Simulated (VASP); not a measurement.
# TmN (F-43m) in VASP: further runs, part 2 of 2

VASP 6.6.1.

## 4. Relaxation of cell and atoms, PBE

This run uses another cell than the first one, of 17.19 Å³/atom.

Contents of INCAR:

```
ALGO = Normal
EDIFF = 1E-7
EDIFFG = -0.01
ENCUT = 600
GGA = PE
GGA_COMPAT = F
IBRION = 2
ISIF = 3
ISMEAR = 0
LASPH = T
LCHARG = F
LMAXMIX = 6
LREAL = F
LWAVE = F
NELM = 200
NELMIN = 4
NSW = 100
PREC = Accurate
SIGMA = 0.02
```

Contents of KPOINTS:

```
k-points
0
Gamma
  10 10 10
```

Contents of POSCAR:

```
TmN
1.0
    0.0000000000      2.5805966569      2.5805966569
    2.5805966569      0.0000000000      2.5805966569
    2.5805966569      2.5805966569      0.0000000000
Tm N
1 1
Direct
    0.2500000000      0.2500000000      0.2500000000
    0.0000000000      0.0000000000      0.0000000000
```

Potentials or basis: VASP PAW PBE potentials, release 64 (Tm_3, N), 4f in core.

Run with:

```
> cat potpaw_PBE.64/Tm_3/POTCAR potpaw_PBE.64/N/POTCAR > POTCAR
> mpirun -np 1 vasp_std > vasp.out
```

OUTCAR:

```text
EDIFF = 1E-7
   EDIFFG = -0.01
   ENCUT = 600
   GGA = PE
   IBRION = 2
   ISIF = 3
   ISMEAR = 0
   LASPH = T
   LREAL = F
   NELM = 200
   NELMIN = 4
   NSW = 100
   PREC = Accurate

 ion  position               nearest neighbor table
   1  0.250  0.250  0.250-   2 2.23   2 2.23   2 2.23   2 2.23
   2  0.000  0.000  0.000-   1 2.23   1 2.23   1 2.23   1 2.23

  LATTYP: Found a face centered cubic cell.
 ALAT       =     5.1611933138

  Lattice vectors:

 A1 = (   0.0000000000,   2.5805966569,   2.5805966569)
 A2 = (   2.5805966569,   0.0000000000,   2.5805966569)
 A3 = (   2.5805966569,   2.5805966569,   0.0000000000)

Analysis of symmetry for initial positions (statically):
=====================================================================
 Subroutine PRICEL returns:
 Original cell was already a primitive cell.

 Routine SETGRP: Setting up the symmetry group for a
 face centered cubic supercell.

 Subroutine GETGRP returns: Found 24 space group operations
 (whereof 24 operations were pure point group operations)
 out of a pool of 48 trial point group operations.

The static configuration has the point symmetry T_d .

Analysis of symmetry for dynamics (positions and initial velocities):
=====================================================================
 Subroutine PRICEL returns:
 Original cell was already a primitive cell.

 Routine SETGRP: Setting up the symmetry group for a
 face centered cubic supercell.

 Subroutine GETGRP returns: Found 24 space group operations
 (whereof 24 operations were pure point group operations)
 out of a pool of 48 trial point group operations.

The dynamic configuration has the point symmetry T_d .

 Subroutine INISYM returns: Found 24 space group operations
 (whereof 24 operations are pure point group operations),
 and found     1 'primitive' translations

----------------------------------------------------------------------------------------

                                     Primitive cell

  volume of cell :      34.3709

[... 133 lines left out ...]
  ---------------------------------------------------
  ext. energy  EPLUGINS =         0.00000000
  ---------------------------------------------------
  free energy    TOTEN  =       -15.92209576 eV

  energy without entropy =      -15.92209576  energy(sigma->0) =      -15.92209576

------------------------ aborting loop because EDIFF is reached ----------------------------------------

  FORCE on cell =-STRESS in cart. coord.  units (eV):
  Direction    XX          YY          ZZ          XY          YZ          ZX
  --------------------------------------------------------------------------------------
  -------------------------------------------------------------------------------------
  Total        0.3927922      0.3927922      0.3927922      0.0000000      0.0000000      0.0000000
  in kB       18.3097784     18.3097784     18.3097784      0.0000000      0.0000000      0.0000000
  external PRESSURE =      18.3097784 kB  Pullay stress =       0.0000000 kB
[... 59 lines left out ...]
--------------------------------------- Ionic step        3  -------------------------------------------

 number of electron      14.0000003 magnetization

 Free energy of the ion-electron system (eV)
  ---------------------------------------------------
  ext. energy  EPLUGINS =         0.00000000
  ---------------------------------------------------
  free energy    TOTEN  =       -15.92494957 eV

  energy without entropy =      -15.92494957  energy(sigma->0) =      -15.92494957

 E-fermi :   1.9640     XC(G=0): -10.2006

 val. band max:        1.8344421210   @ k =  -0.3000   0.5000   0.2000
 cond. band min:       3.7451605438   @ k =   0.0000   0.0000   0.0000
 fundamental gap:      1.9107184228
 Fermi energy:         1.9640336884

 k-point     1 :       0.0000    0.0000    0.0000
  band No.  band energies     occupation
      1     -20.9553      2.00000
      2     -20.9553      2.00000
      3     -20.9553      2.00000
      4     -10.3818      2.00000
      5       0.2501      2.00000
      6       0.2501      2.00000
      7       0.2501      2.00000
      8       3.7452      0.00000
      9       7.8466      0.00000
     10       7.8466      0.00000
     11      11.1795      0.00000
[... 309 lines left out ...]
 k-point    24 :       0.4000    0.3000    0.0000
  band No.  band energies     occupation
      1     -21.4048      2.00000
      2     -21.1066      2.00000
      3     -21.0898      2.00000
      4      -9.3630      2.00000
      5      -0.9284      2.00000
      6       1.3020      2.00000
      7       1.3627      2.00000
      8       4.6264      0.00000
      9       7.5726      0.00000
     10       9.0850      0.00000
     11      10.6799      0.00000

 [... further k-points ...]

------------------------ aborting loop because EDIFF is reached ----------------------------------------

  FORCE on cell =-STRESS in cart. coord.  units (eV):
  Direction    XX          YY          ZZ          XY          YZ          ZX
  --------------------------------------------------------------------------------------
  -------------------------------------------------------------------------------------
  Total       -0.0020569     -0.0020569     -0.0020569      0.0000000      0.0000000      0.0000000
  in kB       -0.0944893     -0.0944893     -0.0944893      0.0000000      0.0000000      0.0000000
  external PRESSURE =      -0.0944893 kB  Pullay stress =       0.0000000 kB
[... 17 lines left out ...]
  FREE ENERGIE OF THE ION-ELECTRON SYSTEM (eV)
  ---------------------------------------------------
  free  energy   TOTEN  =       -15.9249495748 eV

  energy  without entropy=      -15.9249495748  energy(sigma->0) =      -15.92494957

 reached required accuracy - stopping structural energy minimisation
```

It took 70 s on 1 thread of Intel Xeon 8259CL, shared host; peak memory 0.2 GiB.

Results:

```yaml
Free_energy: -15.9249 eV
Relaxed_volume: 17.44 Å³/atom
Relaxed_cell: a = 3.667 Å, b = 3.667 Å, c = 3.667 Å, α = 60.00°, β = 60.00°, γ = 60.00°
Space_group_after_relaxing_to_0.1_Å: F-43m (No. 216)
Energy_gained_by_relaxing: 1.4 meV/atom
Ionic_steps: 3
Pressure_after_relaxing: 0.0 GPa
Band_gap_on_the_k_mesh: 1.91 eV (least direct gap 2.31 eV)
```

The path:
```csv
step,energy change (eV),largest force (eV/Å),pressure (GPa),volume (Å³)
1,0.0000,0.0000,1.83,34.37
2,-0.0004,0.0000,-1.64,35.36
3,-0.0029,0.0000,-0.01,34.88
```

Final structure:
```xyz
2
Lattice="0.0000 2.5932 2.5932 2.5932 0.0000 2.5932 2.5932 2.5932 0.0000" Properties=species:S:1:pos:R:3 pbc="T T T"
Tm    1.2966    1.2966    1.2966
N     0.0000    0.0000    0.0000
```

Levels at points of the mesh, in eV from the valence-band top:
```csv
k point,band 5,band 6,band 7,band 8,band 9,band 10
"(0.00, 0.00, 0.00)",-1.58,-1.58,-1.58,1.91,6.01,6.01
"(0.50, 0.00, 0.00)",-1.87,-1.07,-1.07,4.67,6.29,6.29
"(0.50, 0.50, 0.00)",-2.92,-0.03,-0.03,2.39,5.42,7.82
```

Caveat: spin-orbit coupling is left out, which moves the levels of the heavy elements; the 4f electrons are frozen in the core, so they carry no moment and show no levels. A k mesh can miss the band edges.

## 5. The runs side by side

```tsv
task	cell	k mesh	smearing	gap on the mesh (eV)	pressure (GPa)	relaxed volume (Å³/atom)
relaxation of cell and atoms	relaxed from a = 3.563 Å, angles 60.0°, 2 atoms	6 × 6 × 6	gaussian 0.1 eV	1.91	-0.2	17.46
single point	a = 3.651 Å, angles 60.0°, 2 atoms	10 × 10 × 10	gaussian 0.02 eV	1.95	1.7	-
relaxation of cell and atoms	relaxed from a = 3.650 Å, angles 60.0°, 2 atoms	10 × 10 × 10	gaussian 0.02 eV	1.91	0.0	17.44
```

Alike in all rows: level PBE; potentials or basis VASP PAW PBE potentials, release 64 (Tm_3, N), 4f in core; no spin polarisation; cutoff (eV) 600.

Caveats: spin-orbit coupling is left out, which moves the levels of the heavy elements; the 4f electrons are frozen in the core, so they carry no moment and show no levels.

Total energies depend on the potentials used, so only differences within one code and one set of settings carry meaning.
